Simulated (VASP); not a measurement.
# MgCu2 (Fd-3m) in VASP: further runs, part 2 of 2

VASP 6.6.1. The steps go on from the part before.

## Step 3: Single point, r2SCAN

This run uses another cell than the first one, of 14.64 Å³/atom.

Input file POSCAR:

```
MgCu2
1.0
    0.0000000000      3.5281011900      3.5281011900
    3.5281011900      0.0000000000      3.5281011900
    3.5281011900      3.5281011900      0.0000000000
Mg Cu
2 4
Direct
    0.0000000000      0.0000000000      0.0000000000
    0.2500000000      0.2500000000      0.2500000000
    0.6250000000      0.6250000000      0.6250000000
    0.1250000000      0.6250000000      0.6250000000
    0.6250000000      0.6250000000      0.1250000000
    0.6250000000      0.1250000000      0.6250000000
```

Input file INCAR.step1:

```
SYSTEM = MgCu2
ALGO = Normal ; EDIFF = 1E-4
ENCUT = 520 ; GGA = PE
ISMEAR = -1 ; LASPH = .TRUE.
LCHARG = .FALSE. ; LREAL = .FALSE.
LWAVE = .TRUE. ; NBANDS = 33
NELM = 60 ; PREC = Accurate
SIGMA = 0.1
```

Input file INCAR.step2:

```
SYSTEM = MgCu2
ALGO = Normal ; EDIFF = 1E-6
ENCUT = 520 ; ISIF = 2
ISMEAR = -1 ; ISTART = 1
LASPH = .TRUE. ; LCHARG = .FALSE.
LMIXTAU = .TRUE. ; LREAL = .FALSE.
LWAVE = .FALSE. ; METAGGA = R2SCAN
NBANDS = 33 ; NELM = 60
PREC = Accurate ; SIGMA = 0.1
```

Input file KPOINTS:

```
k-points
0
G
  8 8 8
  0 0 0
```

Potentials or basis: VASP PAW PBE potentials, release 64 (Mg, Cu).

The run is started by

```sh
$ cat potpaw_PBE.64/Mg/POTCAR potpaw_PBE.64/Cu/POTCAR > POTCAR
$ cp INCAR.step1 INCAR
$ mpirun -np 1 vasp_std > vasp.out
$ cp INCAR.step2 INCAR
$ mpirun -np 1 vasp_std > vasp.out
```

OUTCAR:

```text
SYSTEM = MgCu2
   EDIFF = 1E-6
   ENCUT = 520
   ISIF = 2
   ISMEAR = -1
   ISTART = 1
   LASPH = .TRUE.
   LREAL = .FALSE.
   METAGGA = R2SCAN
   NELM = 60
   PREC = Accurate

 ion  position               nearest neighbor table
   1  0.000  0.000  0.000-   3 2.93   3 2.93   3 2.93   4 2.93   5 2.93   6 2.93   6 2.93   4 2.93
                             6 2.93   5 2.93   4 2.93   5 2.93   2 3.06   2 3.06   2 3.06   2 3.06
   2  0.250  0.250  0.250-   4 2.93   5 2.93   6 2.93   3 2.93   3 2.93   3 2.93   4 2.93   4 2.93
                             5 2.93   6 2.93   5 2.93   6 2.93   1 3.06   1 3.06   1 3.06   1 3.06
   3  0.625  0.625  0.625-   4 2.49   5 2.49   6 2.49   5 2.49   6 2.49   4 2.49   1 2.93   2 2.93
                             1 2.93   2 2.93   1 2.93   2 2.93
   4  0.125  0.625  0.625-   3 2.49   5 2.49   6 2.49   3 2.49   5 2.49   6 2.49   1 2.93   2 2.93
                             2 2.93   1 2.93   2 2.93   1 2.93
   5  0.625  0.625  0.125-   3 2.49   3 2.49   4 2.49   6 2.49   6 2.49   4 2.49   1 2.93   2 2.93
                             1 2.93   2 2.93   1 2.93   2 2.93
   6  0.625  0.125  0.625-   3 2.49   5 2.49   3 2.49   4 2.49   5 2.49   4 2.49   1 2.93   2 2.93
                             1 2.93   2 2.93   1 2.93   2 2.93

  LATTYP: Found a face centered cubic cell.
 ALAT       =     7.0562023800

  Lattice vectors:

 A1 = (   0.0000000000,   3.5281011900,   3.5281011900)
 A2 = (   3.5281011900,   0.0000000000,   3.5281011900)
 A3 = (   3.5281011900,   3.5281011900,   0.0000000000)

Analysis of symmetry for initial positions (statically):
=====================================================================
 Subroutine PRICEL returns:
 Original cell was already a primitive cell.

 Routine SETGRP: Setting up the symmetry group for a
 face centered cubic supercell.

 Subroutine GETGRP returns: Found 48 space group operations
 (whereof 24 operations were pure point group operations)
 out of a pool of 48 trial point group operations.

The static configuration has the point symmetry T_d .
 The point group associated with its full space group is O_h .

Analysis of symmetry for dynamics (positions and initial velocities):
=====================================================================
 Subroutine PRICEL returns:
 Original cell was already a primitive cell.

 Routine SETGRP: Setting up the symmetry group for a
 face centered cubic supercell.

 Subroutine GETGRP returns: Found 48 space group operations
 (whereof 24 operations were pure point group operations)
 out of a pool of 48 trial point group operations.

The dynamic configuration has the point symmetry T_d .
 The point group associated with its full space group is O_h .

 Subroutine INISYM returns: Found 48 space group operations
 (whereof 24 operations are pure point group operations),
 and found     1 'primitive' translations

----------------------------------------------------------------------------------------

                                     Primitive cell

  volume of cell :      87.8321

  direct lattice vectors                    reciprocal lattice vectors
     0.000000000  3.528101190  3.528101190    -0.141719291  0.141719291  0.141719291
[... 52 lines left out ...]
  0.125000  0.000000  0.000000      8.000000
  0.250000  0.000000  0.000000      8.000000
  0.375000  0.000000  0.000000      8.000000
  0.500000  0.000000  0.000000      4.000000
  0.125000  0.125000  0.000000      6.000000
[... 16 lines left out ...]
  0.500000  0.250000  0.125000     48.000000
 -0.375000  0.250000  0.125000     24.000000
 [... further k-points ...]
   k-points           NKPTS =     29   k-points in BZ     NKDIM =     29   number of bands    NBANDS=     33
   number of dos      NEDOS =    301   number of ions     NIONS =      6
   total plane-waves  NPLWV =  64000
   dimension x,y,z NGX =    40 NGY =   40 NGZ =   40
   dimension x,y,z NGXF=    80 NGYF=   80 NGZF=   80
   ions per type =               2   4
   NGX,Y,Z   is equivalent  to a cutoff of  13.33, 13.33, 13.33 a.u.
   NGXF,Y,Z  is equivalent  to a cutoff of  26.66, 26.66, 26.66 a.u.
 SYSTEM =  MgCu2
   PREC   = accura    normal or accurate (medium, high low for compatibility)
   ISTART =      1    job   : 0-new  1-cont  2-samecut
   ICHARG =      0    charge: 1-file 2-atom 10-const
   ISPIN  =      1    spin polarized calculation?
   LNONCOLLINEAR =      F non collinear calculations
   LSORBIT =      F    spin-orbit coupling
   LASPH  =      T    aspherical Exc in radial PAW
   ENCUT  =  520.0 eV  38.22 Ry    6.18 a.u.   9.28  9.28  9.28*2*pi/ulx,y,z
   NELM   =     60;   NELMIN=  2; NELMDL=  0     # of ELM steps
   EDIFF  = 0.1E-05   stopping-criterion for ELM
   LREAL  =      F    real-space projection
   EDIFFG = 0.1E-04   stopping-criterion for IOM
   NSW    =      0    number of steps for IOM
   IBRION =     -1    ionic relax: 0-MD 1-quasi-New 2-CG
   NFREE  =      0    steps in history (QN), initial steepest desc. (CG)
   ISIF   =      2    stress and relaxation
   ISYM   =      2    0-nonsym 1-usesym 2-fastsym
   POTIM  = 0.5000    time-step for ionic-motion
   TEBEG  =    0.0;   TEEND  =   0.0 temperature during run
   PSTRESS=    0.0 pullay stress
   NELECT =      48.0000    total number of electrons
   NUPDOWN=      -1.0000    fix difference up-down
   EMIN   =  10.00;   EMAX   =-10.00  energy-range for DOS
   EFERMI =   0.00;   METHOD = LEGACY
   ISMEAR =    -1;   SIGMA  =   0.10  broadening in eV -4-tet -1-fermi 0-gaus
   EFERMI_NEDOS =   21; number of points for ismear=-14 and -15
   IALGO  =     38    algorithm
   IMIX   =      4    mixing-type and parameters
     AMIX     =   0.40;   BMIX     =  1.00
     AMIX_MAG =   1.60;   BMIX_MAG =  1.00
  volume/ion in A,a.u.               =      14.64        98.79
  Fermi-wavevector in a.u.,A,eV,Ry     =   1.338456  2.529316 24.374366  1.791465
  Thomas-Fermi vector in A             =   2.466925
   LORBIT       =      0    0 simple, 1 ext, 2 COOP (PROOUT), +10 PAW based schemes
   METAGGA = R2SCAN    functional components
   LHFCALC =     F    Hartree Fock is set to
   AEXX    =    0.0000 exact exchange contribution
   IVDW    =     0    specifies the selected vdW correction
   LEPSILON=     F    determine dielectric tensor
   LRPA    =     F    only Hartree local field effects (RPA)
 non-spin polarized calculation
  energy-cutoff  :      520.00
  volume of cell :       87.83
 maximum number of plane-waves:      2421
 NGX is ok and might be reduce to    40
   NGX = 19   NGY = 19   NGZ = 19

 number of electron      48.0000013 magnetization

 Free energy of the ion-electron system (eV)
  ---------------------------------------------------
  ext. energy  EPLUGINS =         0.00000000
  ---------------------------------------------------
  free energy    TOTEN  =       -52.37843788 eV

  energy without entropy =      -52.30441061  energy(sigma->0) =      -52.34142424

 E-fermi :   5.3329     XC(G=0): -11.8269

 val. band max:        5.3051831587   @ k =   0.0000   0.0000   0.0000
 cond. band min:       5.3392347455   @ k =   0.5000   0.0000   0.0000
 fundamental gap:      0.0340515868
 Fermi energy:         5.3329328707

 k-point     1 :       0.0000    0.0000    0.0000
  band No.  band energies     occupation
      1      -3.5367      2.00000
      2       0.3345      2.00000
      3       1.0648      2.00000
      4       1.0648      2.00000
      5       1.0648      2.00000
      6       1.3632      2.00000
[... 853 lines left out ...]
     32      13.7597      0.00000
     33      15.5266      0.00000

 [... further k-points ...]

------------------------ aborting loop because EDIFF is reached ----------------------------------------

  FORCE on cell =-STRESS in cart. coord.  units (eV):
  Direction    XX          YY          ZZ          XY          YZ          ZX
  --------------------------------------------------------------------------------------
  -------------------------------------------------------------------------------------
  Total       -2.0368871     -2.0368871     -2.0368871     -0.0000000     -0.0000000     -0.0000000
  in kB      -37.1556143    -37.1556143    -37.1556143     -0.0000000     -0.0000000     -0.0000000
  external PRESSURE =     -37.1556143 kB  Pullay stress =       0.0000000 kB

 VOLUME and BASIS-vectors are now :
 -----------------------------------------------------------------------------
  energy-cutoff  :      520.00
  volume of cell :       87.83
      direct lattice vectors                 reciprocal lattice vectors
     0.000000000  3.528101190  3.528101190    -0.141719291  0.141719291  0.141719291
     3.528101190  0.000000000  3.528101190     0.141719291 -0.141719291  0.141719291
     3.528101190  3.528101190  0.000000000     0.141719291  0.141719291 -0.141719291

 POSITION                                       TOTAL-FORCE (eV/Angst)
 -----------------------------------------------------------------------------------
      0.00000      0.00000      0.00000        -0.000000     -0.000000     -0.000000
      1.76405      1.76405      1.76405         0.000000     -0.000000      0.000000
      4.41013      4.41013      4.41013        -0.000000      0.000000     -0.000000
      4.41013      2.64608      2.64608        -0.000000      0.000000     -0.000000
      2.64608      2.64608      4.41013        -0.000000      0.000000     -0.000000
      2.64608      4.41013      2.64608        -0.000000      0.000000     -0.000000
 -----------------------------------------------------------------------------------
    total drift:                                0.000000      0.000000      0.000000

  FREE ENERGIE OF THE ION-ELECTRON SYSTEM (eV)
  ---------------------------------------------------
  free  energy   TOTEN  =       -52.3784378762 eV

  energy  without entropy=      -52.3044106115  energy(sigma->0) =      -52.34142424
```

Run time: 4.8 min. Hardware: 1 thread of Intel Xeon Platinum 8488C (Sapphire Rapids), shared host; peak memory 0.3 GiB.

Results:

```
Free energy            : -52.3784 eV
Pressure               : -3.7 GPa
Band gap on the k mesh : zero (bands 24 and 25 overlap by 0.94 eV)
```

Caveat: the cell stands under tension; the PAW data sets were made with another functional, which shifts forces and pressure a little.

## Step 4: Single point, r2SCAN

This run uses another cell than the first one, of 14.92 Å³/atom.

Edit POSCAR of step 3 so:

```diff
@@ -2,5 +2,5 @@
 1.0
-    0.0000000000      3.5281011900      3.5281011900
-    3.5281011900      0.0000000000      3.5281011900
-    3.5281011900      3.5281011900      0.0000000000
+    0.0000000000      3.5505737800      3.5505737800
+    3.5505737800      0.0000000000      3.5505737800
+    3.5505737800      3.5505737800      0.0000000000
 Mg Cu
```

Input file INCAR.step1:

```
ALGO     = Normal         # electronic algorithm
EDIFF    = 1E-4           # SCF threshold, eV
ENCUT    = 520            # plane-wave cutoff, eV
GGA      = PE             # functional
ISMEAR   = -1             # smearing method
LASPH    = True           # aspherical terms in the spheres
LCHARG   = False          # write CHGCAR
LREAL    = False          # projectors in reciprocal space
LWAVE    = True           # write WAVECAR
NBANDS   = 33             # bands
NELM     = 80             # most SCF steps
PREC     = Accurate       # precision mode
SIGMA    = 0.1            # smearing width, eV
```

Input file INCAR.step2:

```
ALGO     = Normal         # electronic algorithm
EDIFF    = 1E-6           # SCF threshold, eV
ENCUT    = 520            # plane-wave cutoff, eV
ISIF     = 2              # what is computed and relaxed
ISMEAR   = -1             # smearing method
ISTART   = 1            
LASPH    = True           # aspherical terms in the spheres
LCHARG   = True           # write CHGCAR
LELF     = True           # ELF
LMIXTAU  = True         
LREAL    = False          # projectors in reciprocal space
LVHAR    = True         
LWAVE    = False          # write WAVECAR
METAGGA  = R2SCAN         # meta-GGA
NBANDS   = 33             # bands
NELM     = 80             # most SCF steps
PREC     = Accurate       # precision mode
SIGMA    = 0.1            # smearing width, eV
```

Input file KPOINTS:

```
k-points
0
Gamma
  8 8 8
```

Potentials or basis: VASP PAW PBE potentials, release 64 (Mg, Cu).

The run is started by

```sh
$ cat potpaw_PBE.64/Mg/POTCAR potpaw_PBE.64/Cu/POTCAR > POTCAR
$ cp INCAR.step1 INCAR
$ mpirun -np 1 vasp_std > vasp.out
$ cp INCAR.step2 INCAR
$ mpirun -np 1 vasp_std > vasp.out
```

OUTCAR:

```text
EDIFF = 1E-6
   ENCUT = 520
   ISIF = 2
   ISMEAR = -1
   ISTART = 1
   LASPH = True
   LREAL = False
   METAGGA = R2SCAN
   NELM = 80
   PREC = Accurate

 ion  position               nearest neighbor table
   1  0.000  0.000  0.000-   3 2.94   5 2.94   6 2.94   3 2.94   4 2.94   5 2.94   3 2.94   4 2.94
                             6 2.94   4 2.94   5 2.94   6 2.94   2 3.07   2 3.07   2 3.07   2 3.07
   2  0.250  0.250  0.250-   4 2.94   5 2.94   6 2.94   3 2.94   4 2.94   6 2.94   3 2.94   4 2.94
                             5 2.94   3 2.94   5 2.94   6 2.94   1 3.07   1 3.07   1 3.07   1 3.07
   3  0.625  0.625  0.625-   4 2.51   5 2.51   6 2.51   5 2.51   6 2.51   4 2.51   1 2.94   2 2.94
                             1 2.94   2 2.94   1 2.94   2 2.94
   4  0.125  0.625  0.625-   3 2.51   5 2.51   6 2.51   3 2.51   5 2.51   6 2.51   2 2.94   1 2.94
                             1 2.94   2 2.94   2 2.94   1 2.94
   5  0.625  0.625  0.125-   3 2.51   3 2.51   4 2.51   6 2.51   6 2.51   4 2.51   1 2.94   2 2.94
                             1 2.94   2 2.94   1 2.94   2 2.94
   6  0.625  0.125  0.625-   3 2.51   5 2.51   3 2.51   4 2.51   5 2.51   4 2.51   2 2.94   1 2.94
                             2 2.94   2 2.94   1 2.94   1 2.94

  LATTYP: Found a face centered cubic cell.
 ALAT       =     7.1011475600

  Lattice vectors:
[... 197 lines left out ...]
  band No.  band energies     occupation
      1      -3.5857      2.00000
      2       0.2687      2.00000
      3       0.9816      2.00000
      4       0.9816      2.00000
      5       0.9816      2.00000
      6       1.2711      2.00000
[... 853 lines left out ...]
     32      13.4727      0.00000
     33      15.2476      0.00000

 [... further k-points ...]

------------------------ aborting loop because EDIFF is reached ----------------------------------------

  FORCE on cell =-STRESS in cart. coord.  units (eV):
  Direction    XX          YY          ZZ          XY          YZ          ZX
  --------------------------------------------------------------------------------------
  -------------------------------------------------------------------------------------
  Total       -2.9502121     -2.9502121     -2.9502121     -0.0000000     -0.0000000     -0.0000000
  in kB      -52.8005208    -52.8005208    -52.8005208     -0.0000000     -0.0000000     -0.0000000
  external PRESSURE =     -52.8005208 kB  Pullay stress =       0.0000000 kB

 VOLUME and BASIS-vectors are now :
 -----------------------------------------------------------------------------
  energy-cutoff  :      520.00
  volume of cell :       89.52
      direct lattice vectors                 reciprocal lattice vectors
     0.000000000  3.550573780  3.550573780    -0.140822310  0.140822310  0.140822310
     3.550573780  0.000000000  3.550573780     0.140822310 -0.140822310  0.140822310
     3.550573780  3.550573780  0.000000000     0.140822310  0.140822310 -0.140822310

 POSITION                                       TOTAL-FORCE (eV/Angst)
 -----------------------------------------------------------------------------------
      0.00000      0.00000      0.00000        -0.000000     -0.000000     -0.000000
      1.77529      1.77529      1.77529         0.000000      0.000000      0.000000
      4.43822      4.43822      4.43822        -0.000000     -0.000000     -0.000000
      4.43822      2.66293      2.66293        -0.000000     -0.000000     -0.000000
      2.66293      2.66293      4.43822        -0.000000     -0.000000     -0.000000
      2.66293      4.43822      2.66293        -0.000000     -0.000000     -0.000000
 -----------------------------------------------------------------------------------
    total drift:                                0.000000      0.000000      0.000000

  FREE ENERGIE OF THE ION-ELECTRON SYSTEM (eV)
  ---------------------------------------------------
  free  energy   TOTEN  =       -52.3315276111 eV

  energy  without entropy=      -52.2577590284  energy(sigma->0) =      -52.29464332
```

OSZICAR.step1:

```text
N       E                     dE             d eps       ncg     rms          rms(c)
DAV:   1     0.358453739037E+03    0.35845E+03   -0.20496E+04  1922   0.207E+03
DAV:   2     0.641375287245E+01   -0.35204E+03   -0.33705E+03  1914   0.366E+02
DAV:   3    -0.225086683132E+02   -0.28922E+02   -0.25807E+02  2114   0.152E+02
DAV:   4    -0.231770435744E+02   -0.66838E+00   -0.66535E+00  2436   0.291E+01
DAV:   5    -0.231883602612E+02   -0.11317E-01   -0.11315E-01  2963   0.307E+00    0.192E+01
DAV:   6    -0.242200408470E+02   -0.10317E+01   -0.62512E+01  2252   0.168E+02    0.142E+01
DAV:   7    -0.189696194344E+02    0.52504E+01   -0.16566E+01  2373   0.821E+01    0.176E+00
DAV:   8    -0.190856872358E+02   -0.11607E+00   -0.26632E+00  2869   0.270E+01    0.401E+00
DAV:   9    -0.188428879328E+02    0.24280E+00   -0.66117E-01  2332   0.164E+01    0.554E-01
DAV:  10    -0.188410474199E+02    0.18405E-02   -0.35104E-02  2895   0.194E+00    0.196E-01
DAV:  11    -0.188401982688E+02    0.84915E-03   -0.31690E-03  2800   0.104E+00    0.394E-02
DAV:  12    -0.188402082730E+02   -0.10004E-04   -0.36871E-04  2023   0.209E-01
   1 F= -.18840208E+02 E0= -.18801986E+02  d E =-.764455E-01
```

It took 4.9 min on 1 thread of Intel Xeon Platinum 8488C (Sapphire Rapids), shared host; peak memory 0.3 GiB.

Results:

```yaml
Free_energy: -52.3315 eV
Pressure: -5.3 GPa
Band_gap_on_the_k_mesh: zero (bands 24 and 25 overlap by 0.95 eV)
```

Caveat: the cell stands under tension; the PAW data sets were made with another functional, which shifts forces and pressure a little.

## Step 5: The runs side by side

```csv
cell,gap on the mesh (eV),pressure (GPa)
"a = 4.957 Å, angles 60.0°, 6 atoms",none,-2.0
"a = 4.989 Å, angles 60.0°, 6 atoms",none,-3.7
"a = 5.021 Å, angles 60.0°, 6 atoms",none,-5.3
```

Alike in all rows: task single point; level r2SCAN; potentials or basis VASP PAW PBE potentials, release 64 (Mg, Cu); no spin polarisation; k mesh 8 × 8 × 8; cutoff (eV) 520; smearing fermi-dirac 0.1 eV.

Caveats: the PAW data sets were made with another functional, which shifts forces and pressure a little; the cell stands under tension (at least some runs).

Absolute energies hang on the potentials; compare differences alone.
